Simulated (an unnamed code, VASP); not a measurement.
# TaP: VASP beside the unnamed code

Wanted: the spread between two codes on one cell, functional and k mesh. The cell is taken from a series of runs on this material, whose earlier steps may have relaxed, scaled, displaced or heated it; both programs get it as it stands.

Program: the unnamed code. Level of theory: plane waves, with VASP 6.6.1 beside it; PBEsol. Results are calculated unless marked as measured.

## (1) Set-up

It takes space group I4_1md (No. 109, tetragonal). Conventional cell: a = 3.309 Å, b = 3.309 Å, c = 11.282 Å, α = 90.00°, β = 90.00°, γ = 90.00°. Ta has 6 P at 2.51 to 2.52 Å nearest. Nearest to P lie 6 Ta at 2.51 to 2.52 Å. Farther neighbours are not listed.

Structure file:

```xyz
4
Lattice="-1.6545 1.6545 5.6410 1.6545 -1.6545 5.6410 1.6545 1.6545 -5.6410" Properties=species:S:1:pos:R:3 pbc="T T T"
Ta    0.0000    1.6545    2.8135
Ta    0.0000    0.0000   11.2749
P     1.6545    0.0000    1.8798
P     0.0000    0.0000    4.7003
```

## (2) VASP: relaxation of cell and atoms, PBEsol

The relaxed volume is the usual yardstick between codes: in a stiff, nearly cubic crystal its relative difference is about their pressure difference at one cell divided by the bulk modulus.

Lines of VASP's logs that name or quote its potential files are left out.

Input file INCAR:

```
SYSTEM = TaP
PREC = Accurate
ENCUT = 500
EDIFF = 1E-07
NELM = 120
ISMEAR = 1
SIGMA = 0.2
LREAL = .FALSE.
ALGO = Normal
GGA = PS
NBANDS = 22
LASPH = .TRUE.
LORBIT = 11
LWAVE = .FALSE.
LCHARG = .FALSE.
ISIF = 3
IBRION = 2
NSW = 80
EDIFFG = -0.005
GGA_COMPAT = .FALSE.
NELMIN = 4
KPAR = 2
```

Input file POSCAR:

```
TaP
1.0
   -1.6545410000      1.6545410000      5.6409560000
    1.6545410000     -1.6545410000      5.6409560000
    1.6545410000      1.6545410000     -5.6409560000
Ta P
2 2
Direct
    0.7493790946      0.2493790946      0.5000000000
    0.9993791832      0.9993791832      0.0000000000
    0.1666229093      0.6666229093      0.5000000000
    0.4166229093      0.4166229093      0.0000000000
```

Input file KPOINTS:

```
Automatic mesh
0
Gamma
12 12 12
0 0 0
```

PAW data sets: Ta_pv and P (PBE family, release 64).

Command:

```bash
$ mpirun -np 2 vasp_std
```

Numbers of over 12 decimals in the logs are rounded to 6 here.

Log:

```text
[banner, memory and clock lines left out]
running    2 mpi-ranks, on    1 nodes
 distrk:  each k-point on    1 cores,    2 groups
 distr:  one band on    1 cores,    1 groups

 POSCAR found type information on POSCAR TaP
 POSCAR found :  2 types and       4 ions
|                                                                             |
|               ----> ADVICE to this user running VASP <----                  |
|                                                                             |
|     You enforced a specific xc type in the INCAR file but a different       |
|     [... a line on the potential file left out ...]
|     I HOPE YOU KNOW WHAT YOU ARE DOING!                                     |
|                                                                             |

 LDA part: xc-table for (Slater+PW92), standard interpolation
 POSCAR, INCAR and KPOINTS ok, starting setup
 FFT: planning ... GRIDC
 FFT: planning ... GRID_SOFT
 FFT: planning ... GRID
 WAVECAR not read
 entering main loop
       N       E                     dE             d eps       ncg     rms          rms(c)
DAV:   1     0.232495976036E+03    0.23250E+03   -0.16317E+04  7180   0.138E+03
DAV:   2    -0.326127710780E+02   -0.26511E+03   -0.25531E+03  8378   0.374E+02
DAV:   3    -0.425574109369E+02   -0.99446E+01   -0.96886E+01  9280   0.650E+01
DAV:   4    -0.427248225145E+02   -0.16741E+00   -0.16670E+00  8870   0.852E+00
DAV:   5    -0.427286639309E+02   -0.38414E-02   -0.38392E-02  9244   0.112E+00    0.265E+01
DAV:   6    -0.408531434805E+02    0.18755E+01   -0.56204E+00  8892   0.149E+01    0.120E+01
DAV:   7    -0.407347632110E+02    0.11838E+00   -0.57315E-01 10022   0.489E+00    0.337E+00
DAV:   8    -0.407147234502E+02    0.20040E-01   -0.51261E-02  8838   0.113E+00    0.271E-01
DAV:   9    -0.407143558535E+02    0.36760E-03   -0.40030E-03  9038   0.339E-01    0.129E-01
DAV:  10    -0.407143191279E+02    0.36726E-04   -0.38860E-04  8634   0.170E-01    0.230E-02
DAV:  11    -0.407143152780E+02    0.38499E-05   -0.18358E-05  9058   0.326E-02    0.178E-02
DAV:  12    -0.407143128691E+02    0.24089E-05   -0.64517E-06  8630   0.197E-02    0.381E-03
DAV:  13    -0.407143128543E+02    0.14755E-07   -0.28842E-07  8082   0.398E-03
   1 F= -.40714313E+02 E0= -.40714670E+02  d E =-.407143E+02
 curvature:   0.00 expect dE= 0.000E+00 dE for cont linesearch  0.000E+00
 trial: gam= 0.00000 g(F)=  0.535E-08 g(S)=  0.575E-03 ort = 0.000E+00 (trialstep = 0.100E+01)
 search vector abs. value=  0.575E-03
 bond charge predicted
       N       E                     dE             d eps       ncg     rms          rms(c)
DAV:   1    -0.407167279588E+02   -0.24151E-02   -0.92169E-02  7742   0.295E+00    0.502E-01
DAV:   2    -0.407145259715E+02    0.22020E-02   -0.44471E-03  7742   0.557E-01    0.195E-01
DAV:   3    -0.407140161001E+02    0.50987E-03   -0.13180E-03  8664   0.286E-01    0.398E-02
DAV:   4    -0.407139928308E+02    0.23269E-04   -0.80007E-05  8832   0.555E-02    0.189E-02
DAV:   5    -0.407139885497E+02    0.42810E-05   -0.22465E-05  8846   0.396E-02    0.173E-02
DAV:   6    -0.407139869164E+02    0.16333E-05   -0.31420E-06  8676   0.121E-02    0.194E-03
DAV:   7    -0.407139871766E+02   -0.26016E-06   -0.14308E-07  6158   0.259E-03    0.160E-03
DAV:   8    -0.407139871339E+02    0.42673E-07   -0.22816E-08  5056   0.107E-03
   2 F= -.40713987E+02 E0= -.40714348E+02  d E =0.325720E-03
 trial-energy change:    0.000326  1 .order    0.000315   -0.000575    0.001206
 step:   0.3153(harm=  0.3229)  dis= 0.00000  next Energy=   -40.714403 (dE=-0.903E-04)
 bond charge predicted
       N       E                     dE             d eps       ncg     rms          rms(c)
DAV:   1    -0.407156716032E+02   -0.16844E-02   -0.43071E-02  7676   0.201E+00    0.344E-01
DAV:   2    -0.407146450932E+02    0.10265E-02   -0.20725E-03  7640   0.381E-01    0.134E-01
DAV:   3    -0.407144082205E+02    0.23687E-03   -0.62191E-04  8592   0.197E-01    0.277E-02
DAV:   4    -0.407144008298E+02    0.73907E-05   -0.37880E-05  8820   0.381E-02    0.129E-02
DAV:   5    -0.407144016875E+02   -0.85775E-06   -0.11076E-05  8820   0.279E-02    0.121E-02
DAV:   6    -0.407144026379E+02   -0.95042E-06   -0.15100E-06  8608   0.843E-03    0.117E-03
DAV:   7    -0.407144024664E+02    0.17156E-06   -0.67801E-08  5644   0.177E-03    0.109E-03
DAV:   8    -0.407144024979E+02   -0.31553E-07   -0.12121E-08  4516   0.759E-04
   3 F= -.40714402E+02 E0= -.40714761E+02  d E =-.896436E-04
 curvature:  -0.16 expect dE=-0.409E-06 dE for cont linesearch -0.185E-07
 trial: gam=-0.00971 g(F)=  0.129E-06 g(S)=  0.240E-05 ort = 0.811E-05 (trialstep = 0.863E+00)
 search vector abs. value=  0.243E-05
 reached required accuracy - stopping structural energy minimisation
```

Hardware: 2 MPI ranks of Intel Xeon Platinum 8375C at 2.90GHz (Ice Lake), shared host.

From OUTCAR (step 2):

```text
ion  position               nearest neighbor table
   1  0.749  0.249  0.500-   4 2.51   4 2.51   3 2.52   3 2.52   3 2.52   3 2.52   2 3.27   2 3.27
                             2 3.27   2 3.27
   2  0.999  0.999  0.000-   3 2.51   3 2.51   4 2.52   4 2.52   4 2.52   4 2.52   1 3.27   1 3.27
                             1 3.27   1 3.27
   3  0.167  0.667  0.500-   2 2.51   2 2.51   1 2.52   1 2.52   1 2.52   1 2.52
   4  0.417  0.417  0.000-   1 2.51   1 2.51   2 2.52   2 2.52   2 2.52   2 2.52

  LATTYP: Found a body centered tetragonal cell.
 ALAT       =     3.3090820000
 C/A-ratio  =     3.4093781901

 Subroutine GETGRP returns: Found  8 space group operations
 (whereof  4 operations were pure point group operations)

The static configuration has the point symmetry C_2v.
 The point group associated with its full space group is C_4v.

 Found    163 irreducible k-points:

   k-points           NKPTS =    163   k-points in BZ     NKDIM =    163   number of bands    NBANDS=     22

   dimension x,y,z NGX =    48 NGY =   48 NGZ =   48
   dimension x,y,z NGXF=    96 NGYF=   96 NGZF=   96

   ENCUT  =  500.0 eV  36.75 Ry    6.06 a.u.  11.13 11.13 11.13*2*pi/ulx,y,z

   NELECT =      32.0000    total number of electrons

 k-points in reciprocal lattice and weights: Automatic mesh
   0.00000000  0.00000000  0.00000000       0.001
   0.08333333  0.00000000 -0.00000000       0.005
   0.16666667  0.00000000  0.00000000       0.005
   0.25000000  0.00000000  0.00000000       0.005
   0.33333333  0.00000000 -0.00000000       0.005
   0.41666667 -0.00000000  0.00000000       0.005
   0.50000000  0.00000000  0.00000000       0.002
   0.08333333  0.08333333 -0.00000000       0.005
   0.16666667  0.08333333 -0.00000000       0.009
[...]
-0.41666667 -0.41666667  0.41666667       0.001
   0.50000000  0.50000000  0.50000000       0.001

 average (electrostatic) potential at core
       1 -34.5675       2 -34.5675       3 -80.5730       4 -80.5730

 E-fermi :   7.9226

 k-point     1 :       0.0000    0.0000    0.0000
  band No.  band energies     occupation
    ...
     12       5.3825      2.00000
     13       5.3826      2.00000
     14       5.9286      2.00000
     15       6.3094      2.00000
     16       6.3094      2.00000
     17       8.9672     -0.00000
     18       9.9616     -0.00000
     19      10.5922     -0.00000
     20      11.2385     -0.00000
     21      11.3563     -0.00000
    ...

 k-point     2 :       0.0833    0.0000   -0.0000
  band No.  band energies     occupation
    ...
     12       5.3073      2.00000
     13       5.5359      2.00000
     14       5.7917      2.00000
     15       6.2766      2.00000
     16       6.4569      2.00000
     17       8.8065     -0.00000
     18       9.7000     -0.00000
     19      10.5902     -0.00000
     20      10.8647     -0.00000
     21      11.5675     -0.00000
    ...

 k-point     3 :       0.1667    0.0000    0.0000
  band No.  band energies     occupation
    ...
     12       5.1168      2.00000
     13       5.6746      2.00000
     14       5.8815      2.00000
     15       6.1221      2.00000
     16       6.7959      2.00000
     17       8.5479     -0.00009
     18       9.3438     -0.00000
     19      10.0206     -0.00000
     20      10.6936     -0.00000
     21      11.5474     -0.00000
    ...

  Total        0.0059542      0.0059542     -0.0113345      0.0000000      0.0000000      0.0000000
  in kB        0.1542258      0.1542258     -0.2935833      0.0000000      0.0000000      0.0000000
  external PRESSURE =       0.0049561 kB  Pullay stress =       0.0000000 kB

  energy-cutoff  :      500.00
  volume of cell :       61.86
      direct lattice vectors                 reciprocal lattice vectors
    -1.655428223  1.655428223  5.642864766     0.000000000  0.302036653  0.088607475
     1.655428223 -1.655428223  5.642864766     0.302036653  0.000000000  0.088607475
     1.655428223  1.655428223 -5.642864766     0.302036653  0.302036653  0.000000000

 POSITION                                       TOTAL-FORCE (eV/Angst)
 -----------------------------------------------------------------------------------
      0.00000      1.65543      2.81442        -0.000000     -0.000000     -0.000816
      0.00000      0.00000     11.27872         0.000000      0.000000     -0.000816
      1.65543     -0.00000      1.88046         0.000000     -0.000000      0.000816
      0.00000      0.00000      4.70190        -0.000000      0.000000      0.000816
 -----------------------------------------------------------------------------------
    total drift:                                0.000001     -0.000001      0.000035

  FREE ENERGIE OF THE ION-ELECTRON SYSTEM (eV)
  ---------------------------------------------------
  free  energy   TOTEN  =       -40.7144024979 eV

  energy  without entropy=      -40.7154779079  energy(sigma->0) =      -40.71476097

 reached required accuracy - stopping structural energy minimisation

 total charge
# of ion       s       p       d       tot
------------------------------------------
    1        0.294   6.201   2.449   8.944
    2        0.294   6.201   2.449   8.944
    3        1.008   1.565   0.000   2.573
    4        1.008   1.565   0.000   2.573
--------------------------------------------------
tot          2.604  15.532   4.898  23.033

[... 3 further parts left out ...]
```

CONTCAR:

```
TaP
   1.00000000000000
    -1.6554282227885895    1.6554282227885895    5.6428647662020950
     1.6554282227885895   -1.6554282227885895    5.6428647662020950
     1.6554282227885895    1.6554282227885895   -5.6428647662020950
  Ta              P
     2     2
Direct
     0.7493788694500765    0.2493788694500766    0.5000000000000000
     0.9993789580500732    0.9993789580500732    0.0000000000000000
     0.1666231344499280    0.6666231344499280    0.5000000000000000
     0.4166231344499279    0.4166231344499279    0.0000000000000000
```

[end of part 1 of 2]

[Lines on the potential files, build, host, timing and source positions are cut from VASP's logs without a mark.]

[Logs are printed without paths, hosts, clocks, repeated set-up lines and the standing remarks that a program may print on its own settings, such as how far it seeks lower states.]

[Hosts, paths, dates, database ids (printed as entryN), source tags and the programs' standing remarks are cut or masked in the printed files.]

[VASP runs that did not converge can be left out without a line of their own.]
